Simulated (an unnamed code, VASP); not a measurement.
## KMgF3: VASP beside the unnamed code

Wanted: the spread between two codes on one cell, functional and k mesh. The cell is taken from a series of runs on this material, whose earlier steps may have relaxed, scaled, displaced or heated it; both programs get it as it stands.

Main program and level: unnamed code; plane waves, with VASP 6.6.1 beside it; RPBE.

## Step 1: The structure

The structure is cubic, space group Pm-3m (No. 221). Conventional cell: a = 4.138 Å, b = 4.138 Å, c = 4.138 Å, α = 90.00°, β = 90.00°, γ = 90.00°. K has 12 F at 2.93 Å nearest. Nearest to Mg lie 6 F at 2.07 Å. Nearest to F lie 2 Mg at 2.07 Å and 4 K at 2.93 Å. Farther neighbours and most contacts between anions are not listed.

Structure file:

```cif
data_structure
_symmetry_space_group_name_H-M 'P 1'
_symmetry_Int_Tables_number 1
_cell_length_a 4.1375
_cell_length_b 4.1375
_cell_length_c 4.1375
_cell_angle_alpha 90.000
_cell_angle_beta 90.000
_cell_angle_gamma 90.000
_cell_volume 70.83
loop_
_atom_site_label
_atom_site_type_symbol
_atom_site_fract_x
_atom_site_fract_y
_atom_site_fract_z
_atom_site_occupancy
K1 K 0.50000 0.50000 0.50000 1
Mg2 Mg 0.00000 0.00000 0.00000 1
F3 F 0.50000 0.00000 0.00000 1
F4 F 0.00000 0.50000 0.00000 1
F5 F 0.00000 0.00000 0.50000 1
```

## Step 2: unnamed code: zone-centre phonons, RPBE

The unnamed code runs on its default PAW (the set named soft_2) files.

Second derivatives magnify differences that forces hide, and they need a tight electronic threshold.

File input.yaml:

```yaml
crystal:
  lattice:
    - [4.1375418532, 0.0, 0.0]
    - [0.0, 4.1375418532, 0.0]
    - [0.0, 0.0, 4.1375418532]
  atoms:
    - { symbol: K, position: [0.5, 0.5, 0.5] }
    - { symbol: Mg, position: [0.0, 0.0, 0.0] }
    - { symbol: F, position: [0.5, 0.0, 0.0] }
    - { symbol: F, position: [0.0, 0.5, 0.0] }
    - { symbol: F, position: [0.0, 0.0, 0.5] }
kpoints:
  mp_grid: { grid: [6, 6, 6] }
hamiltonian:
  xc: rpbe
scf:
  occupations: { method: fixed }
output:
  eigenvalues: true
phonons:
  method: dfpt
  dielectric: true
  rigid_motions: translations
```

Run with:

```bash
$ dft run input.yaml --threads 8 --pin off --max-ram 14336MiB --backend cpu --events-out ev --progress --plain --runs-dir out
```

Numbers of over 12 decimals in the logs are rounded to 6 here.

The program printed:

```text
Engine: dft, x86_64-unknown-linux-gnu
Pseudopotentials: kind: paw
Pseudopotential: K, paw, valence charge 9, recommended cutoff 420 eV (normal), K.paw
Pseudopotential: Mg, paw, valence charge 10, recommended cutoff 420 eV (normal), Mg.paw
Pseudopotential: F, paw, valence charge 7, recommended cutoff 420 eV (normal), F.paw
Functional definition: RPBE
  parameter kappa = 0.804
  parameter beta = 0.066725
  exchange = rpbe_x(kappa = kappa, mu = beta*pi^2/3)
  correlation = pbe_c(beta = beta)
Crystal: 5 atoms, lattice volume = 70.832 Å³
Basis set: ecut = 420 eV, 1357 PW (Γ), exchange–correlation on 60×60×60 points (8 copies of the dense FFT grid, shifted against one another)
Bands: 25, of which v1, the nominal top of the filled ones, is band 20 counted from 1 (19 counted from 0)
Symmetry: 48 space group operations
k-points: 80 of 216 (irreducible under 2 space group operations, time reversal used)
Non-local potential: K, projectors of the file, l = 0: 3, l = 1: 2, l = 2: 2
Non-local potential: Mg, projectors of the file, l = 0: 3, l = 1: 2, l = 2: 1
Non-local potential: F, projectors of the file, l = 0: 2, l = 1: 2, l = 2: 1
PAW form: soft (Blöchl's): semilocal exchange-correlation on the pseudo side does not see the compensation charge
PAW frozen core: K, regenerated for the run's functional, and the local potential with it (the file was generated under x = pbe(κ = 0.804, μ = 0.219515), c = pbe(β = 0.066725))
PAW frozen core: Mg, regenerated for the run's functional, and the local potential with it (the file was generated under x = pbe(κ = 0.804, μ = 0.219515), c = pbe(β = 0.066725))
PAW frozen core: F, regenerated for the run's functional, and the local potential with it (the file was generated under x = pbe(κ = 0.804, μ = 0.219515), c = pbe(β = 0.066725))
PAW one-centre angular grid: K, 110 points (default); XC on 64 Gauss nodes
PAW one-centre angular grid: Mg, 110 points (default); XC on 64 Gauss nodes
PAW one-centre angular grid: F, 110 points (default); XC on 64 Gauss nodes
Initial density: superposition of atomic densities (neutral atoms: chi_scale 0, normalization atom), corrected by the library's trained network
Initial wavefunctions: pseudopotential atomic-orbital guess
Functional: x = rpbe, c = pbe(β = 0.066725)
SCF iter   1: F=—  HF=-5907.882453 eV  |F-HF|=—  |Δ(HF+E_count)|=         —  Δρ=5.91e-3  dr2=2.16e-2  ethr=1.77e-3  ⟨swp⟩=4.5  Hψ=8443  notcnv=0  defer=120
preconditioner: auto → Resta (q_TF=auto, 2.480 Å⁻¹)  ε∞=2.9  [insulator: Δε(μ)=6.910 eV  Ē_g=17.670 eV  n_scr=18 (ndim 8)  ℏωp=24.2 eV  f_vac=0.044  ε∞_Penn≈2.9]
SCF iter   2: F=—  HF=-5907.877180 eV  |F-HF|=—  |Δ(HF+E_count)|=   5.27e-3  Δρ=2.53e-3  dr2=1.69e-3  ethr=5.41e-5  ⟨swp⟩=2.1  Hψ=4082  notcnv=0  defer=228
SCF iter   3: F=—  HF=-5907.877396 eV  |F-HF|=—  |Δ(HF+E_count)|=   2.16e-4  Δρ=1.13e-3  dr2=5.95e-4  ethr=4.23e-6  ⟨swp⟩=2.9  Hψ=2987  notcnv=0  defer=228
SCF iter   4: F=—  HF=-5907.877617 eV  |F-HF|=—  |Δ(HF+E_count)|=   2.21e-4  Δρ=1.20e-4  dr2=5.37e-6  ethr=1.49e-6  ⟨swp⟩=2.0  Hψ=2812  notcnv=0  defer=228
SCF iter   5: F=—  HF=-5907.877639 eV  |F-HF|=—  |Δ(HF+E_count)|=   2.16e-5  Δρ=3.31e-5  dr2=3.67e-7  ethr=1.34e-8  ⟨swp⟩=2.0  Hψ=3307  notcnv=0  defer=148
SCF iter   6: F=—  HF=-5907.877643 eV  |F-HF|=—  |Δ(HF+E_count)|=   3.78e-6  Δρ=4.26e-6  dr2=1.67e-8  ethr=9.17e-10  ⟨swp⟩=2.0  Hψ=3302  notcnv=0  defer=86
SCF iter   7: F=—  HF=-5907.877643 eV  |F-HF|=—  |Δ(HF+E_count)|=   9.60e-8  Δρ=1.42e-6  dr2=2.09e-9  ethr=4.17e-11  ⟨swp⟩=2.0  Hψ=3203  notcnv=0  defer=86
SCF iter   8: F=-5907.877643 eV  HF=-5907.877643 eV  |F-HF|=8.28e-11  |Δ(HF+E_count)|=   7.50e-9  Δρ=3.15e-7  dr2=4.01e-11  ethr=1.00e-12  ⟨swp⟩=10.2  Hψ=14612  notcnv=0
SCF 1 converged in 8 iterations: F = -5907.877643 eV  dr2 = 4.01e-11
  greatest PAW one-centre occupation: 1.000 electrons in one spin orbital (limit 2), on the Mg atom at site 1 (counted from 0), in its partial waves of l = 0
DFPT response loops at Γ: preconditioner auto → none (the input reference at scf.mixing.eps_inf says where Resta's filter doesn't serve); β = 0.50; Broyden in place of MSR1
SCF converged after 8 iterations
Free energy (F): -5907.877643 eV
Harris-Foulkes:  -5907.877643 eV  (|F-HF|=8.28e-11)
Internal energy: -5907.877643 eV  (E = F + TS)
E sigma→0 (E₀):  -5907.877643 eV
Fermi energy:    2.064765 eV
--- Per-component energies (eV) ---
  E_band       = -536.414825
  E_kinetic    = 955.498584
  E_local      = -3888.883831  (includes V_loc(G=0)·N_el)
  E_nonlocal   = 323.553055
  E_hartree    = 1419.893026
  E_xc         = -409.142757
  E_vxc        = -513.949001  (∫ρ·V_xc dr)
  E_paw        = -1686.769817  (= ΣΔE_a)
  E_vpaw       = -252.425952  (= ΣTr[D̂ρ^β])
  E_aug_tail   = 0.006289  (compensation charges beyond the density's cutoff)
  E_ewald      = -2621.888917
  E_core_change = -0.143275  (= ΣΔE_core)
  E_smearing   = -0.000000  (= −TS)
  E_closure    = 0.000000  (closes the sum)
  Σ components = -5907.877643   (vs F -5907.877643, Δ=0.00e0)
--- Band table (eV; the first three rows and the last of 80) ---
  k-point 0: bands = [... 16 lower, 1.5500, 1.7536, 1.7536, 1.7536, 8.9085, 12.1962, 12.1962, 14.0930, ... 1 higher]
  k-point 1: bands = [... 16 lower, 1.5050, 1.5428, 1.7132, 1.7132, 9.3461, 12.3989, 12.4102, 14.1755, ... 1 higher]
  k-point 2: bands = [... 16 lower, 1.3999, 1.4129, 1.6413, 1.6413, 10.4437, 12.5708, 12.8285, 14.3385, ... 1 higher]
  k-point 79: bands = [... 16 lower, 1.0557, 2.0648, 2.0648, 2.0648, 12.2799, 12.2799, 12.2799, 15.4549, ... 1 higher]
--- Phonons (Γ-DFPT): 4 representative perturbations + reference, on 80 of 216 k-points (Σ response iterations 15) ---
  k mesh reduced under 2 symmetry operations, with k and −k counted as one. Each operation leaves every solved perturbation unchanged. A smaller set is not considered because the run solves the response to a homogeneous field
  ASR residual: 1.095e-3 → 0.000e0 eV/Å²; symmetrization residual: 4.030e-6 eV/Å²
  ASR residual per site (eV/Å²): 2.23e-6 1.09e-3 9.69e-4 9.69e-4 9.69e-4
  Γ frequencies (cm⁻¹): 0.00 0.00 0.00 129.89 129.89 129.89 177.91 177.91 177.91 274.62 274.62 274.62 370.57 370.57 370.57
  ε∞ (high-frequency dielectric tensor):
        2.016757     0.000000     0.000000
        0.000000     2.016757     0.000000
        0.000000     0.000000     2.016757
  ε⁰ (static dielectric tensor: ions relaxed, cell fixed):
        7.840523     0.000000    -0.000000
        0.000000     7.840523     0.000000
       -0.000000     0.000000     7.840523
  ε⁰ − ε∞ (ionic part):
        5.823765     0.000000    -0.000000
        0.000000     5.823765     0.000000
       -0.000000     0.000000     5.823765
  softest optical mode at Γ: 129.89 cm⁻¹; the repairs (sum rule, projections) moved no ω² at Γ by more than (3.84 cm⁻¹)²
  Born effective charges Z* (e; rows j = field, columns β = displacement):
    site 0:
         1.17969   -0.00000    0.00000
        -0.00000    1.17969    0.00000
         0.00000    0.00000    1.17969
    site 1:
         2.04720    0.00000   -0.00000
         0.00000    2.04720    0.00000
         0.00000   -0.00000    2.04720
    site 2:
        -1.32395   -0.00000   -0.00000
        -0.00000   -0.95147    0.00000
         0.00000   -0.00000   -0.95147
    site 3:
        -0.95147    0.00000    0.00000
         0.00000   -1.32395    0.00000
         0.00000   -0.00000   -0.95147
    site 4:
        -0.95147    0.00000    0.00000
         0.00000   -0.95147    0.00000
         0.00000   -0.00000   -1.32395
  Z* charge neutrality: 4.587e-6 e pre-enforcement
  k-mesh period / interband length: 24.8 Å / 0.84 Å = 29.40 at k = (0.0000, 0.0000, 0.0000), direct gap 7.155 eV — 14 or more, which is no proof of convergence
  optical modes at Γ without the LO–TO term, one row a degenerate level:
      ω (cm⁻¹)  modes    IR ((D/Å)²/amu)
[...]
optical modes at Γ + LO–TO along q̂ = [1.0000, 0.0000, 0.0000]:
      ω (cm⁻¹)  modes    IR ((D/Å)²/amu)
[...]
optical modes at Γ + LO–TO along q̂ = [0.0000, 1.0000, 0.0000]:
      ω (cm⁻¹)  modes    IR ((D/Å)²/amu)
[...]
480.92      1             8.3130
  optical modes at Γ + LO–TO along q̂ = [0.0000, 0.0000, 1.0000]:
      ω (cm⁻¹)  modes    IR ((D/Å)²/amu)
        129.89      2             3.8727
        165.52      1             0.2288
        177.91      3             0.0000
        274.62      2             8.7898
        327.40      1             0.5849
        370.57      2             5.5908
        480.92      1             8.3130
```

Wall time 11 s (8 threads of Intel Xeon at 2.60GHz (Ice Lake), shared host); peak memory 0.91 GiB.

In the SCF lines HF is the Harris–Foulkes energy and dr2 the Hartree energy of the density residual, in eV; the loop may stop once dr2 is under the threshold and the program's other checks hold. Hψ counts applications of the Hamiltonian.

(Continued in part 2 of 3.)

[Lines on the potential files, build, host, timing and source positions are cut from VASP's logs without a mark.]

[Logs are printed without paths, hosts, clocks, repeated set-up lines and the standing remarks that a program may print on its own settings, such as how far it seeks lower states.]

[Hosts, paths, dates, database ids (printed as entryN), source tags and the programs' standing remarks are cut or masked in the printed files.]

[VASP runs that did not converge can be left out without a line of their own.]
